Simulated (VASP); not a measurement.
# SrPd2 (Fd-3m) in VASP: single point with PBEsol

Aim: the single point of SrPd2 with PBEsol.

Program: VASP 6.6.1. These are calculated values, not measurements. Logs are shortened: lines on timing, memory, paths and dates and some standing lists are left out, and cuts for length are marked.

**1. The cell of the first run**

The structure is cubic, space group Fd-3m (No. 227). Conventional cell: a = 7.772 Å, b = 7.772 Å, c = 7.772 Å, α = 90.00°, β = 90.00°, γ = 90.00°. Within 4.2 Å of Sr (site symmetry -43m) lie 12 Pd at 3.22 Å and 4 Sr at 3.37 Å. Within 3.6 Å of Pd (site symmetry -3m) lie 6 Pd at 2.75 Å and 6 Sr at 3.22 Å.

**2. Single point, PBEsol**

INCAR

```
ALGO = Normal
EDIFF = 1E-6
ENCUT = 500
GGA = PS
GGA_COMPAT = F
ISIF = 2
ISMEAR = 1
LASPH = T
LCHARG = F
LREAL = F
LWAVE = F
NBANDS = 39
NELM = 120
PREC = Accurate
SIGMA = 0.05
```

KPOINTS

```
k-points
0
Gamma
  5 5 5
```

POSCAR

```
SrPd2
1.0
    0.0000000000      3.8858859347      3.8858859347
    3.8858859347      0.0000000000      3.8858859347
    3.8858859347      3.8858859347      0.0000000000
Sr Pd
2 4
Direct
    0.0000000000      0.0000000000      0.0000000000
    0.2500000000      0.2500000000      0.2500000000
    0.6250000000      0.6250000000      0.6250000000
    0.1250000000      0.6250000000      0.6250000000
    0.6250000000      0.6250000000      0.1250000000
    0.6250000000      0.1250000000      0.6250000000
```

Potentials or basis: VASP PAW PBE potentials, release 64 (Sr_sv, Pd).

On the command line:

```bash
> cat potpaw_PBE.64/Sr_sv/POTCAR potpaw_PBE.64/Pd/POTCAR > POTCAR
> mpirun -np 1 vasp_std > vasp.out
```

OUTCAR:

```text
EDIFF = 1E-6
   ENCUT = 500
   GGA = PS
   ISIF = 2
   ISMEAR = 1
   LASPH = T
   LREAL = F
   NELM = 120
   PREC = Accurate

 ion  position               nearest neighbor table
   1  0.000  0.000  0.000-   5 3.22   6 3.22   4 3.22   5 3.22   4 3.22   6 3.22   3 3.22   3 3.22
                             3 3.22   4 3.22   5 3.22   6 3.22   2 3.37   2 3.37   2 3.37   2 3.37
   2  0.250  0.250  0.250-   4 3.22   6 3.22   4 3.22   5 3.22   5 3.22   6 3.22   3 3.22   6 3.22
                             3 3.22   3 3.22   4 3.22   5 3.22   1 3.37   1 3.37   1 3.37   1 3.37
   3  0.625  0.625  0.625-   4 2.75   5 2.75   6 2.75   5 2.75   6 2.75   4 2.75   1 3.22   2 3.22
                             1 3.22   2 3.22   1 3.22   2 3.22
   4  0.125  0.625  0.625-   3 2.75   5 2.75   6 2.75   3 2.75   5 2.75   6 2.75   2 3.22   1 3.22
                             2 3.22   1 3.22   1 3.22   2 3.22
   5  0.625  0.625  0.125-   3 2.75   3 2.75   4 2.75   6 2.75   6 2.75   4 2.75   1 3.22   2 3.22
                             1 3.22   2 3.22   1 3.22   2 3.22
   6  0.625  0.125  0.625-   3 2.75   5 2.75   3 2.75   4 2.75   5 2.75   4 2.75   1 3.22   2 3.22
                             1 3.22   2 3.22   1 3.22   2 3.22

  LATTYP: Found a face centered cubic cell.
 ALAT       =     7.7717718694

  Lattice vectors:

 A1 = (   0.0000000000,   3.8858859347,   3.8858859347)
 A2 = (   3.8858859347,   0.0000000000,   3.8858859347)
 A3 = (   3.8858859347,   3.8858859347,   0.0000000000)

Analysis of symmetry for initial positions (statically):
=====================================================================
 Subroutine PRICEL returns:
 Original cell was already a primitive cell.

 Routine SETGRP: Setting up the symmetry group for a
 face centered cubic supercell.

 Subroutine GETGRP returns: Found 48 space group operations
 (whereof 24 operations were pure point group operations)
 out of a pool of 48 trial point group operations.

The static configuration has the point symmetry T_d .
 The point group associated with its full space group is O_h .

Analysis of symmetry for dynamics (positions and initial velocities):
=====================================================================
 Subroutine PRICEL returns:
 Original cell was already a primitive cell.

 Routine SETGRP: Setting up the symmetry group for a
 face centered cubic supercell.

 Subroutine GETGRP returns: Found 48 space group operations
 (whereof 24 operations were pure point group operations)
 out of a pool of 48 trial point group operations.

The dynamic configuration has the point symmetry T_d .
 The point group associated with its full space group is O_h .

 Subroutine INISYM returns: Found 48 space group operations
 (whereof 24 operations are pure point group operations),
 and found     1 'primitive' translations

----------------------------------------------------------------------------------------

                                     Primitive cell

  volume of cell :     117.3546

  direct lattice vectors                    reciprocal lattice vectors
     0.000000000  3.885885935  3.885885935    -0.128670787  0.128670787  0.128670787
     3.885885935  0.000000000  3.885885935     0.128670787 -0.128670787  0.128670787
     3.885885935  3.885885935  0.000000000     0.128670787  0.128670787 -0.128670787

  length of vectors
     5.495472591  5.495472591  5.495472591     0.222864340  0.222864340  0.222864340

  position of ions in fractional coordinates (direct lattice)
     0.000000000  0.000000000  0.000000000
     0.250000000  0.250000000  0.250000000
     0.625000000  0.625000000  0.625000000
     0.125000000  0.625000000  0.625000000
     0.625000000  0.625000000  0.125000000
     0.625000000  0.125000000  0.625000000

  ion indices of the primitive-cell ions
   primitive index   ion index
                 1           1
                 2           2
                 3           3
                 4           4
                 5           5
                 6           6

----------------------------------------------------------------------------------------

 KPOINTS: k-points

Automatic generation of k-mesh.
 Grid dimensions read from file:
 generate k-points for:    5    5    5

 Generating k-lattice:

  Cartesian coordinates                     Fractional coordinates (reciprocal lattice)
    -0.025734157  0.025734157  0.025734157     0.200000000  0.000000000  0.000000000
     0.025734157 -0.025734157  0.025734157     0.000000000  0.200000000  0.000000000
     0.025734157  0.025734157 -0.025734157     0.000000000  0.000000000  0.200000000

  Length of vectors
     0.044572868  0.044572868  0.044572868

  Shift w.r.t. Gamma in fractional coordinates (k-lattice)
     0.000000000  0.000000000  0.000000000

 Subroutine IBZKPT returns following result:
 ===========================================

 Found     10 irreducible k-points:

 Following reciprocal coordinates:
            Coordinates               Weight
  0.000000  0.000000  0.000000      1.000000
  0.200000  0.000000  0.000000      8.000000
  0.400000  0.000000  0.000000      8.000000
  0.200000  0.200000  0.000000      6.000000
  0.400000  0.200000  0.000000     24.000000
 -0.400000  0.200000  0.000000     24.000000
 -0.200000  0.200000  0.000000     12.000000
  0.400000  0.400000  0.000000      6.000000
 -0.400000  0.400000  0.000000     12.000000
 -0.400000  0.400000  0.200000     24.000000
   k-points           NKPTS =     10   k-points in BZ     NKDIM =     10   number of bands    NBANDS=     39
   number of dos      NEDOS =    301   number of ions     NIONS =      6
   total plane-waves  NPLWV =  64000
   dimension x,y,z NGX =    40 NGY =   40 NGZ =   40
   dimension x,y,z NGXF=    80 NGYF=   80 NGZF=   80
   ions per type =               2   4
   NGX,Y,Z   is equivalent  to a cutoff of  12.10, 12.10, 12.10 a.u.
   NGXF,Y,Z  is equivalent  to a cutoff of  24.20, 24.20, 24.20 a.u.
 SYSTEM =  unknown system
   PREC   = accura    normal or accurate (medium, high low for compatibility)
   ISTART =      0    job   : 0-new  1-cont  2-samecut
   ICHARG =      2    charge: 1-file 2-atom 10-const
   ISPIN  =      1    spin polarized calculation?
   LNONCOLLINEAR =      F non collinear calculations
   LSORBIT =      F    spin-orbit coupling
   LASPH  =      T    aspherical Exc in radial PAW
   ENCUT  =  500.0 eV  36.75 Ry    6.06 a.u.  10.02 10.02 10.02*2*pi/ulx,y,z
   NELM   =    120;   NELMIN=  2; NELMDL= -5     # of ELM steps
   EDIFF  = 0.1E-05   stopping-criterion for ELM
   LREAL  =      F    real-space projection
   EDIFFG = 0.1E-04   stopping-criterion for IOM
   NSW    =      0    number of steps for IOM
   IBRION =     -1    ionic relax: 0-MD 1-quasi-New 2-CG
   NFREE  =      0    steps in history (QN), initial steepest desc. (CG)
   ISIF   =      2    stress and relaxation
   ISYM   =      2    0-nonsym 1-usesym 2-fastsym
   POTIM  = 0.5000    time-step for ionic-motion
   TEBEG  =    0.0;   TEEND  =   0.0 temperature during run
   PSTRESS=    0.0 pullay stress
   NELECT =      60.0000    total number of electrons
   NUPDOWN=      -1.0000    fix difference up-down
   EMIN   =  10.00;   EMAX   =-10.00  energy-range for DOS
   EFERMI =   0.00;   METHOD = LEGACY
   ISMEAR =     1;   SIGMA  =   0.05  broadening in eV -4-tet -1-fermi 0-gaus
   EFERMI_NEDOS =   21; number of points for ismear=-14 and -15
   IALGO  =     38    algorithm
   IMIX   =      4    mixing-type and parameters
     AMIX     =   0.40;   BMIX     =  1.00
     AMIX_MAG =   1.60;   BMIX_MAG =  1.00
  volume/ion in A,a.u.               =      19.56       131.99
  Fermi-wavevector in a.u.,A,eV,Ry     =   1.309057  2.473759 23.315352  1.713630
  Thomas-Fermi vector in A             =   2.439682
   LORBIT       =      0    0 simple, 1 ext, 2 COOP (PROOUT), +10 PAW based schemes
   GGA     = PS    functional components
   LHFCALC =     F    Hartree Fock is set to
   AEXX    =    0.0000 exact exchange contribution
   IVDW    =     0    specifies the selected vdW correction
   LEPSILON=     F    determine dielectric tensor
   LRPA    =     F    only Hartree local field effects (RPA)
 non-spin polarized calculation
 Methfessel and Paxton  Order N= 1 SIGMA  =   0.05
  energy-cutoff  :      500.00
  volume of cell :      117.35
 maximum number of plane-waves:      2992
   NGX = 21   NGY = 21   NGZ = 21

 number of electron      60.0000001 magnetization

 Free energy of the ion-electron system (eV)
  ---------------------------------------------------
  ext. energy  EPLUGINS =         0.00000000
  ---------------------------------------------------
  free energy    TOTEN  =       -31.17822467 eV

  energy without entropy =      -31.17679815  energy(sigma->0) =      -31.17774916

 E-fermi :   6.7997     XC(G=0): -11.5503

 val. band max:        6.7985182924   @ k =  -0.2000   0.2000   0.0000
 cond. band min:       6.8602807210   @ k =  -0.4000   0.4000   0.2000
 fundamental gap:      0.0617624287
 Fermi energy:         6.7997021942

 k-point     1 :       0.0000    0.0000    0.0000
  band No.  band energies     occupation
      1     -28.3708      2.00000
      2     -28.1843      2.00000
      3     -10.6859      2.00000
      4     -10.6859      2.00000
      5     -10.6859      2.00000
      6     -10.2071      2.00000
[... 31 lines left out ...]
     38       9.8905      0.00000
     39      13.8954      0.00000

 k-point     2 :       0.2000    0.0000    0.0000
  band No.  band energies     occupation
      1     -28.3576      2.00000
      2     -28.1975      2.00000
      3     -10.7035      2.00000
      4     -10.7035      2.00000
      5     -10.6857      2.00000
      6     -10.2187      2.00000
[... 31 lines left out ...]
     38      10.8407      0.00000
     39      13.5608      0.00000

 k-point     3 :       0.4000    0.0000    0.0000
  band No.  band energies     occupation
      1     -28.3298      2.00000
      2     -28.2252      2.00000
      3     -10.7289      2.00000
      4     -10.7289      2.00000
      5     -10.7121      2.00000
      6     -10.2059      2.00000
[... 31 lines left out ...]
     38      10.6343      0.00000
     39      13.2291      0.00000

 k-point     4 :       0.2000    0.2000    0.0000
  band No.  band energies     occupation
      1     -28.3527      2.00000
      2     -28.2023      2.00000
      3     -10.7283      2.00000
      4     -10.7283      2.00000
      5     -10.6343      2.00000
      6     -10.2706      2.00000
[... 31 lines left out ...]
     38      11.0201      0.00000
     39      13.0434      0.00000

 k-point     5 :       0.4000    0.2000    0.0000
  band No.  band energies     occupation
      1     -28.3272      2.00000
      2     -28.2278      2.00000
      3     -10.7777      2.00000
      4     -10.7553      2.00000
      5     -10.6011      2.00000
      6     -10.3065      2.00000
[... 31 lines left out ...]
     38      11.3326      0.00000
     39      12.4437      0.00000

 k-point     6 :      -0.4000    0.2000    0.0000
  band No.  band energies     occupation
      1     -28.3130      2.00000
      2     -28.2420      2.00000
      3     -10.8097      2.00000
      4     -10.7494      2.00000
      5     -10.6057      2.00000
      6     -10.2975      2.00000
[... 31 lines left out ...]
     38      10.7970      0.00000
     39      12.0543      0.00000

 k-point     7 :      -0.2000    0.2000    0.0000
  band No.  band energies     occupation
      1     -28.3382      2.00000
      2     -28.2169      2.00000
      3     -10.7726      2.00000
      4     -10.7183      2.00000
      5     -10.6389      2.00000
      6     -10.2656      2.00000
[... 31 lines left out ...]
     38      11.2860      0.00000
     39      12.5475      0.00000

 k-point     8 :       0.4000    0.4000    0.0000
  band No.  band energies     occupation
      1     -28.3061      2.00000
      2     -28.2490      2.00000
      3     -10.7889      2.00000
      4     -10.7889      2.00000
      5     -10.5221      2.00000
      6     -10.3976      2.00000
[... 31 lines left out ...]
     38      11.4496      0.00000
     39      12.3730      0.00000

 k-point     9 :      -0.4000    0.4000    0.0000
  band No.  band energies     occupation
      1     -28.2863      2.00000
      2     -28.2688      2.00000
      3     -10.8194      2.00000
      4     -10.7854      2.00000
      5     -10.5001      2.00000
      6     -10.4106      2.00000
[... 31 lines left out ...]
     38      11.4239      0.00000
     39      11.6563      0.00000

 k-point    10 :      -0.4000    0.4000    0.2000
  band No.  band energies     occupation
      1     -28.3006      2.00000
      2     -28.2545      2.00000
      3     -10.8152      2.00000
      4     -10.7829      2.00000
      5     -10.5270      2.00000
      6     -10.3768      2.00000
[... 31 lines left out ...]
     38      11.3792      0.00000
     39      11.8500      0.00000

------------------------ aborting loop because EDIFF is reached ----------------------------------------

  FORCE on cell =-STRESS in cart. coord.  units (eV):
  Direction    XX          YY          ZZ          XY          YZ          ZX
  --------------------------------------------------------------------------------------
  -------------------------------------------------------------------------------------
  Total        0.1111384      0.1111384      0.1111384      0.0000000      0.0000000     -0.0000000
  in kB        1.5173103      1.5173103      1.5173103      0.0000000      0.0000000     -0.0000000
  external PRESSURE =       1.5173103 kB  Pullay stress =       0.0000000 kB

 VOLUME and BASIS-vectors are now :
 -----------------------------------------------------------------------------
  energy-cutoff  :      500.00
  volume of cell :      117.35
      direct lattice vectors                 reciprocal lattice vectors
     0.000000000  3.885885935  3.885885935    -0.128670787  0.128670787  0.128670787
     3.885885935  0.000000000  3.885885935     0.128670787 -0.128670787  0.128670787
     3.885885935  3.885885935  0.000000000     0.128670787  0.128670787 -0.128670787

 POSITION                                       TOTAL-FORCE (eV/Angst)
 -----------------------------------------------------------------------------------
      0.00000      0.00000      0.00000        -0.000000     -0.000000     -0.000000
      1.94294      1.94294      1.94294         0.000000      0.000000      0.000000
      4.85736      4.85736      4.85736        -0.000000     -0.000000     -0.000000
      4.85736      2.91441      2.91441        -0.000000     -0.000000     -0.000000
      2.91441      2.91441      4.85736        -0.000000     -0.000000     -0.000000
      2.91441      4.85736      2.91441        -0.000000     -0.000000     -0.000000
 -----------------------------------------------------------------------------------
    total drift:                                0.000000      0.000000      0.000000

  FREE ENERGIE OF THE ION-ELECTRON SYSTEM (eV)
  ---------------------------------------------------
  free  energy   TOTEN  =       -31.1782246738 eV

  energy  without entropy=      -31.1767981469  energy(sigma->0) =      -31.17774916
```

Run time: 54 s. Hardware: 1 thread of Intel Xeon (Emerald Rapids), shared host; peak memory 0.25 GiB.

What came out:

* Free energy: -31.1782 eV
* Pressure: 0.2 GPa
* Band gap on the k mesh: zero (bands 30 and 31 overlap by 0.38 eV)

Caveat: the PAW data sets were made with another functional, which shifts forces and pressure a little.

The gap in the log of VASP goes by the Fermi energy; the results here count the filled bands.